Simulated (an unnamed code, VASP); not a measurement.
# Cross-check of BP between VASP and the unnamed code, part 2 of 2

Wanted: the spread between two codes on one cell, functional and k mesh. The cell is taken from a series of runs on this material, whose earlier steps may have relaxed, scaled, displaced or heated it; both programs get it as it stands.

VASP 6.6.1 and the unnamed code.

So far: Set-up; VASP: zone-centre phonons, PBE.

## (3) the unnamed code: zone-centre phonons, PBE

Level of this step: the unnamed code beside VASP: Kohn-Sham DFT, plane waves, PBE (unnamed code).

The unnamed code runs on its default PAW (the set named soft_2) files.

The same cell, functional and mesh now go to the unnamed code, which takes its cutoff from its data sets.

input.yaml

```yaml
crystal:
  lattice:
    - [0.0, 2.3114736737, 2.3114736737]
    - [2.3114736737, 0.0, 2.3114736737]
    - [2.3114736737, 2.3114736737, 0.0]
  atoms:
    - { symbol: B, position: [0.0, 0.0, 0.0] }
    - { symbol: P, position: [0.25, 0.25, 0.25] }
kpoints:
  mp_grid: { grid: [12, 12, 12] }
hamiltonian:
  xc: pbe
scf:
  occupations: { method: fixed }
output:
  eigenvalues: true
phonons:
  method: dfpt
  dielectric: true
  rigid_motions: translations
  qmesh: [4, 4, 4]
  temperatures: { t_max: 1000, t_step: 50 }
  qpath:
    path:
      - [[0.0, 0.0, 0.0], [-0.5, -0.5, 0.0], [-0.375, -0.375, 0.25]]
      - [[-0.375, 0.0, 0.375], [0.0, 0.0, 0.0], [0.0, 0.0, 0.5], [-0.5, -0.25, 0.25], [-0.5, -0.5, 0.0]]
    npoints: 10
```

The run is started by

```bash
$ dft run input.yaml --threads 2 --pin off --max-ram 5120MiB --backend cpu --events-out ev --progress --plain --runs-dir out
```

Numbers of over 12 decimals in the logs are rounded to 6 here.

Output:

```text
Warning: phonons: the dynamical matrix that this run interpolates holds no multipole term above the dipole-dipole one, and a site of this crystal is no centre of inversion, so its interpolated transverse optical and acoustic branches and sound speeds can stay off near Gamma, and the density of states and the thermodynamics with them. What a run solves at a wave vector of phonons.qpoints, Gamma apart, where the deck admits one, is free of this, and under fd what a larger phonons.supercell samples
Engine: dft, x86_64-unknown-linux-gnu
Pseudopotentials: kind: paw
Pseudopotential: B, paw, valence charge 3, recommended cutoff 420 eV (normal), B.paw
Pseudopotential: P, paw, valence charge 5, recommended cutoff 420 eV (normal), P.paw
Functional definition: PBE
  parameter kappa = 0.804
  parameter beta = 0.066725
  exchange = pbe_x(kappa = kappa, mu = beta*pi^2/3)
  correlation = pbe_c(beta = beta)
Crystal: 2 atoms, lattice volume = 24.700 Å³
Basis set: ecut = 420 eV, 531 PW (Γ), exchange–correlation on 48×48×48 points (8 copies of the dense FFT grid, shifted against one another)
Bands: 8, of which v1, the nominal top of the filled ones, is band 4 counted from 1 (3 counted from 0)
Symmetry: 24 space group operations
k-points: 280 of 1728 (irreducible under 4 space group operations, time reversal used)
Non-local potential: B, projectors of the file, l = 0: 2, l = 1: 2, l = 2: 1
Non-local potential: P, projectors of the file, l = 0: 2, l = 1: 2, l = 2: 2
PAW form: soft (Blöchl's): semilocal exchange-correlation on the pseudo side does not see the compensation charge
PAW one-centre angular grid: B, 110 points (default); XC on 64 Gauss nodes
PAW one-centre angular grid: P, 110 points (default); XC on 64 Gauss nodes
Initial density: superposition of atomic densities (neutral atoms: chi_scale 0, normalization atom), corrected by the library's trained network
Initial wavefunctions: pseudopotential atomic-orbital guess
Functional: x = pbe(κ = 0.804, μ = 0.219515), c = pbe(β = 0.066725)
SCF iter   1: F=—  HF=-912.419817 eV  |F-HF|=—  |Δ(HF+E_count)|=         —  Δρ=1.53e-3  dr2=5.77e-4  ethr=1.77e-3  ⟨swp⟩=5.1  Hψ=16448  notcnv=0  defer=545
preconditioner: auto → none  [insulator: Δε(μ)=1.315 eV  Ē_g=12.385 eV  n_scr=0 (ndim 8)  ℏωp=21.1 eV  f_vac=0.000  ε∞_Penn≈3.9]
SCF iter   2: F=—  HF=-912.419861 eV  |F-HF|=—  |Δ(HF+E_count)|=   4.43e-5  Δρ=9.17e-4  dr2=2.25e-4  ethr=7.22e-6  ⟨swp⟩=2.5  Hψ=6220  notcnv=0  defer=548
SCF iter   3: F=—  HF=-912.419807 eV  |F-HF|=—  |Δ(HF+E_count)|=   5.37e-5  Δρ=4.07e-4  dr2=2.15e-5  ethr=2.82e-6  ⟨swp⟩=2.0  Hψ=3126  notcnv=0  defer=540
SCF iter   4: F=—  HF=-912.419826 eV  |F-HF|=—  |Δ(HF+E_count)|=   1.92e-5  Δρ=1.64e-4  dr2=8.91e-6  ethr=2.68e-7  ⟨swp⟩=2.0  Hψ=3353  notcnv=0  defer=501
SCF iter   5: F=—  HF=-912.419824 eV  |F-HF|=—  |Δ(HF+E_count)|=   2.35e-6  Δρ=6.41e-5  dr2=1.36e-6  ethr=1.11e-7  ⟨swp⟩=1.5  Hψ=2653  notcnv=0  defer=462
SCF iter   6: F=—  HF=-912.419824 eV  |F-HF|=—  |Δ(HF+E_count)|=   8.90e-8  Δρ=2.01e-5  dr2=1.34e-7  ethr=1.70e-8  ⟨swp⟩=1.9  Hψ=3150  notcnv=0  defer=452
SCF iter   7: F=—  HF=-912.419824 eV  |F-HF|=—  |Δ(HF+E_count)|=   4.01e-8  Δρ=3.64e-6  dr2=4.40e-9  ethr=1.68e-9  ⟨swp⟩=2.0  Hψ=3238  notcnv=0  defer=451
SCF iter   8: F=-912.419824 eV  HF=-912.419824 eV  |F-HF|=2.27e-13  |Δ(HF+E_count)|=   1.30e-9  Δρ=2.08e-8  dr2=3.90e-14  ethr=1.25e-12  ⟨swp⟩=9.6  Hψ=17934  notcnv=0
SCF 1 converged in 8 iterations: F = -912.419824 eV  dr2 = 3.90e-14
  greatest PAW one-centre occupation: 0.772 electrons in one spin orbital (limit 2), on the P atom at site 1 (counted from 0), in its partial waves of l = 0
NSCF: frozen V_eff on 1 k-points
DFPT response loops at Γ: preconditioner auto → none (the input reference at scf.mixing.eps_inf says where Resta's filter doesn't serve); β = 0.50; Broyden in place of MSR1
── the response to a field inside a basis, on 12×12×12 k-points: an SCF that follows is theirs, and a resumed run solves both again ──
Bands: 5, of which v1, the nominal top of the filled ones, is band 4 counted from 1 (3 counted from 0)
k-points: 182 of 1728 (irreducible under 6 space group operations, time reversal used)
Initial density: handed on by an earlier stage of this run
Initial wavefunctions: pseudopotential atomic-orbital guess (no wavefunctions were taken with the density)
Eigensolver: Dense (182 Hₖ)
SCF iter   1: F=—  HF=-912.420160 eV  |F-HF|=—  |Δ(HF+E_count)|=         —  Δρ=1.34e-4  dr2=5.84e-7  ethr=1.00e-1
preconditioner: auto → none  [insulator: Δε(μ)=1.474 eV  Ē_g=9.637 eV  n_scr=0 (ndim 8)  ℏωp=21.1 eV  f_vac=0.000  ε∞_Penn≈5.8]
SCF iter   2: F=—  HF=-912.420162 eV  |F-HF|=—  |Δ(HF+E_count)|=   1.83e-6  Δρ=6.95e-5  dr2=1.65e-7  ethr=7.30e-9
SCF iter   3: F=-912.420162 eV  HF=-912.420162 eV  |F-HF|=1.92e-8  |Δ(HF+E_count)|=   6.65e-7  Δρ=1.20e-5  dr2=3.48e-8  ethr=2.06e-9
SCF 1 converged in 3 iterations: F = -912.420162 eV  dr2 = 3.48e-8
DFPT response loops at Γ: mixed as the last ones told, above
NSCF: frozen V_eff on 72 k-points
NSCF: frozen V_eff on 1872 k-points
DFPT response loops at q = (0, 0, 0.25) (fractional): mixed as the last ones told, above
NSCF: frozen V_eff on 952 k-points
[...]
Internal energy: -912.419824 eV  (E = F + TS)
E sigma→0 (E₀):  -912.419824 eV
Fermi energy:    8.518938 eV
--- Per-component energies (eV) ---
  E_band       = 17.931313
  E_kinetic    = 118.997158
  E_local      = -71.870843  (includes V_loc(G=0)·N_el)
  E_nonlocal   = 44.698122
  E_hartree    = 17.766644
  E_xc         = -93.939587
  E_vxc        = -99.334003  (∫ρ·V_xc dr)
  E_paw        = -647.825749  (= ΣΔE_a)
  E_vpaw       = -10.092408  (= ΣTr[D̂ρ^β])
  E_aug_tail   = -0.000000  (compensation charges beyond the density's cutoff)
  E_ewald      = -280.245569
  E_smearing   = -0.000000  (= −TS)
  E_closure    = 0.000000  (closes the sum)
  Σ components = -912.419824   (vs F -912.419824, Δ=0.00e0)
--- Band table (eV; the first three rows and the last of 280) ---
  k-point 0: bands = ["-6.4496", "8.5189", "8.5189", "8.5189", "11.8466", "11.8466", "11.8466", "15.0595"]
  k-point 1: bands = ["-6.3301", "7.5874", "8.3167", "8.3167", "12.1263", "12.1263", "12.1557", "15.4669"]
  k-point 2: bands = ["-5.9751", "5.7751", "7.8863", "7.8863", "12.3323", "12.7096", "12.7096", "16.4991"]
  k-point 279: bands = ["-1.6540", "0.6917", "3.1635", "3.3685", "13.8574", "15.1581", "15.4237", "15.6374"]
--- Phonons (Γ-DFPT): 2 representative perturbations + reference, on 280 of 1728 k-points (Σ response iterations 6) ---
  k mesh reduced under 4 symmetry operations, with k and −k counted as one. Each operation leaves every solved perturbation unchanged. A smaller set is not considered because the run solves the response to a homogeneous field
  ASR residual: 7.420e-6 → 0.000e0 eV/Å²; symmetrization residual: 3.184e-7 eV/Å²
  ASR residual per site (eV/Å²): 7.42e-6 3.04e-6
  Γ frequencies (cm⁻¹): 0.00 0.00 0.00 761.07 761.07 761.07
  ε∞ (high-frequency dielectric tensor):
        9.194196     0.000000     0.000000
        0.000000     9.194196     0.000000
        0.000000     0.000000     9.194196
  ε⁰ (static dielectric tensor: ions relaxed, cell fixed):
        9.242288     0.000000     0.000000
        0.000000     9.242288     0.000000
        0.000000     0.000000     9.242288
  ε⁰ − ε∞ (ionic part):
        0.048092    -0.000000    -0.000000
       -0.000000     0.048092    -0.000000
       -0.000000    -0.000000     0.048092
  softest optical mode at Γ: 761.07 cm⁻¹; the repairs (sum rule, projections) moved no ω² at Γ by more than (0.48 cm⁻¹)²
  Born effective charges Z* (e; rows j = field, columns β = displacement):
    site 0:
        -0.33474   -0.00000    0.00000
         0.00000   -0.33474    0.00000
         0.00000   -0.00000   -0.33474
    site 1:
         0.33474    0.00000   -0.00000
        -0.00000    0.33474   -0.00000
        -0.00000    0.00000    0.33474
  Z* charge neutrality: 1.051e-4 e pre-enforcement
  solved inside a basis spanned on kpoints, on 12×12×12 k-points, its susceptibility summed on 16×16×16: ε∞ is read to err by 2.6e-2, Z* by 5.5e-3 e (field_mesh: kpoints solves on kpoints); Z* is corrected for what the basis lacks
  optical modes at Γ without the LO–TO term, one row a degenerate level:
      ω (cm⁻¹)  modes    IR ((D/Å)²/amu)
        761.07      3             0.9678
  optical modes at Γ + LO–TO along q̂ = [1.0000, 0.0000, 0.0000]:
      ω (cm⁻¹)  modes    IR ((D/Å)²/amu)
        761.07      2             0.6452
        763.06      1             0.3226
  optical modes at Γ + LO–TO along q̂ = [0.0000, 1.0000, 0.0000]:
      ω (cm⁻¹)  modes    IR ((D/Å)²/amu)
        761.07      2             0.6452
        763.06      1             0.3226
  optical modes at Γ + LO–TO along q̂ = [0.0000, 0.0000, 1.0000]:
      ω (cm⁻¹)  modes    IR ((D/Å)²/amu)
        761.07      2             0.6452
        763.06      1             0.3226
--- Phonons (arbitrary-q DFPT): 8 irreducible q on the 4×4×4 mesh ---
  q = [0.0000, 0.0000, 0.0000] (star 1, of the zone-centre solve; hermiticity 3.73e-8, symmetrization 8.33e-16): 0.00 0.00 0.00 761.07 761.07 761.07
  q = [0.0000, 0.0000, 0.2500] (star 8, 2 solved perturbations on 936 of 1728 k-point pairs; hermiticity 2.50e-8, symmetrization 4.72e-15): 176.55 176.55 324.54 729.76 729.76 746.43
  q = [0.0000, 0.0000, -0.5000] (star 4, 2 solved perturbations on 476 of 1728 k-point pairs; hermiticity 1.42e-8, symmetrization 3.46e-15): 226.14 226.14 478.57 713.42 713.42 713.58
  q = [0.0000, 0.2500, 0.2500] (star 6, 4 solved perturbations in 1608 linear systems a pass and spin channel, the states on 510 of 1728 k-point pairs; hermiticity 2.60e-8, symmetrization 4.24e-15): 233.78 233.78 343.82 696.34 696.34 759.16
  q = [0.0000, 0.2500, -0.5000] (star 24, 4 solved perturbations in 5328 linear systems a pass and spin channel, the states on 1728 of 1728 k-point pairs; hermiticity 2.07e-8, symmetrization 2.28e-15): 283.09 352.80 435.92 650.71 672.79 731.53
  q = [0.0000, 0.2500, -0.2500] (star 12, 4 solved perturbations in 2892 linear systems a pass and spin channel, the states on 936 of 1728 k-point pairs; hermiticity 3.24e-8, symmetrization 1.06e-15): 260.36 339.88 391.65 666.55 688.07 731.12
  q = [0.0000, -0.5000, -0.5000] (star 3, 4 solved perturbations in 886 linear systems a pass and spin channel, the states on 280 of 1728 k-point pairs; hermiticity 2.50e-8, symmetrization 2.23e-15): 314.34 314.34 501.50 650.95 650.95 742.43
  q = [0.2500, -0.5000, -0.2500] (star 6, 4 solved perturbations in 1544 linear systems a pass and spin channel, the states on 510 of 1728 k-point pairs; hermiticity 2.16e-8, symmetrization 1.92e-15): 359.93 405.89 413.82 621.80 649.60 720.01
  sum rule: each row above includes the acoustic sum rule's correction from the zone centre's row sums; it moved no ω² by more than (0.43 cm⁻¹)²
  mesh force constants: q→R imaginary residual 1.12e-18; ASR residual 7.420e-6 → 0.000e0 eV/Å²; symmetrization residual 1.066e-14 eV/Å²
  interpolated dispersion: 63 rows × 6 modes
  density of states and harmonic sums: on the 24×24×24 q-mesh, interpolated from the force constants of a 4×4×4 supercell (with the dipole–dipole term)
  largest difference from the sums on the solved wave vectors: F 8.08e-3 eV, S 1.21e-5 and C_V 4.02e-6 eV/K
  zero-point energy: 0.190038 eV/cell   skipped modes (ω ≤ 0): 3   left out of the sums: 3.62e-5 of the cell's modes: C_V's classical limit lies that fraction below 3 k_B per atom; for a crystal, a wire or a layer, F and S can be off by more, and a phonons.interpolated_qmesh denser along its periods is the remedy for the sampling
[key lines of the parts left out:]
SCF converged after 8 iterations
Free energy (F): -912.419824 eV
```

Elapsed: 63 s, on 2 threads of Intel Xeon 6975P-C (Granite Rapids), shared host.

In the SCF lines HF is the Harris–Foulkes energy and dr2 the Hartree energy of the density residual, in eV; the loop may stop once dr2 is under the threshold and the program's other checks hold. Hψ counts applications of the Hamiltonian.

## (4) Differences

Known differences besides the potentials themselves: fixed occupations in the unnamed code, narrow Gaussian smearing in VASP; VASP's run holds the zone centre alone; VASP's response is taken on the typed mesh, the unnamed code refines its own for the field response alone; the cutoff is 420 eV in the unnamed code and 500 eV in VASP. Total energies have different zeros and are not compared.

The two programs side by side:

```
                                    quantity  unnamed  VASP  difference
                                       ε∞ xx    9.19   9.25     -0.58 %
                                       ε∞ yy    9.19   9.25     -0.58 %
                                       ε∞ zz    9.19   9.25     -0.58 %
Born charge of B1 (mean of the diagonal) (e)   -0.33  -0.32       -0.02
Born charge of P2 (mean of the diagonal) (e)    0.33   0.32       +0.02
                  optical mode 1 to 3 (cm⁻¹)   761.1  760.0     +0.15 %
```

Modes are paired by rising frequency, not by their patterns, so a pair may set unlike modes beside each other; they are those without the splitting of longitudinal modes.

## (5) Results

```json
{
 "r.m.s. difference of the optical zone-centre modes, each program's sorted by frequency (zone-centre phonons, PBE)": "1.1 cm⁻¹",
 "difference in ε∞ xx (zone-centre phonons, PBE)": "-0.6 %"
}
```

**Reading.** The r.m.s. difference of the optical zone-centre modes, each program's sorted by frequency is 1.1 cm⁻¹ (zone-centre phonons, PBE). Among the rows given in per cent, the largest difference of the zone-centre phonons, PBE pair is in ε∞ xx, -0.6 %. How closely two codes agree says nothing of how well the functional describes the real material.

[Lines on the potential files, build, host, timing and source positions are cut from VASP's logs without a mark.]

[Logs are printed without paths, hosts, clocks, repeated set-up lines and the standing remarks that a program may print on its own settings, such as how far it seeks lower states.]

[Hosts, paths, dates, database ids (printed as entryN), source tags and the programs' standing remarks are cut or masked in the printed files.]

[VASP runs that did not converge can be left out without a line of their own.]
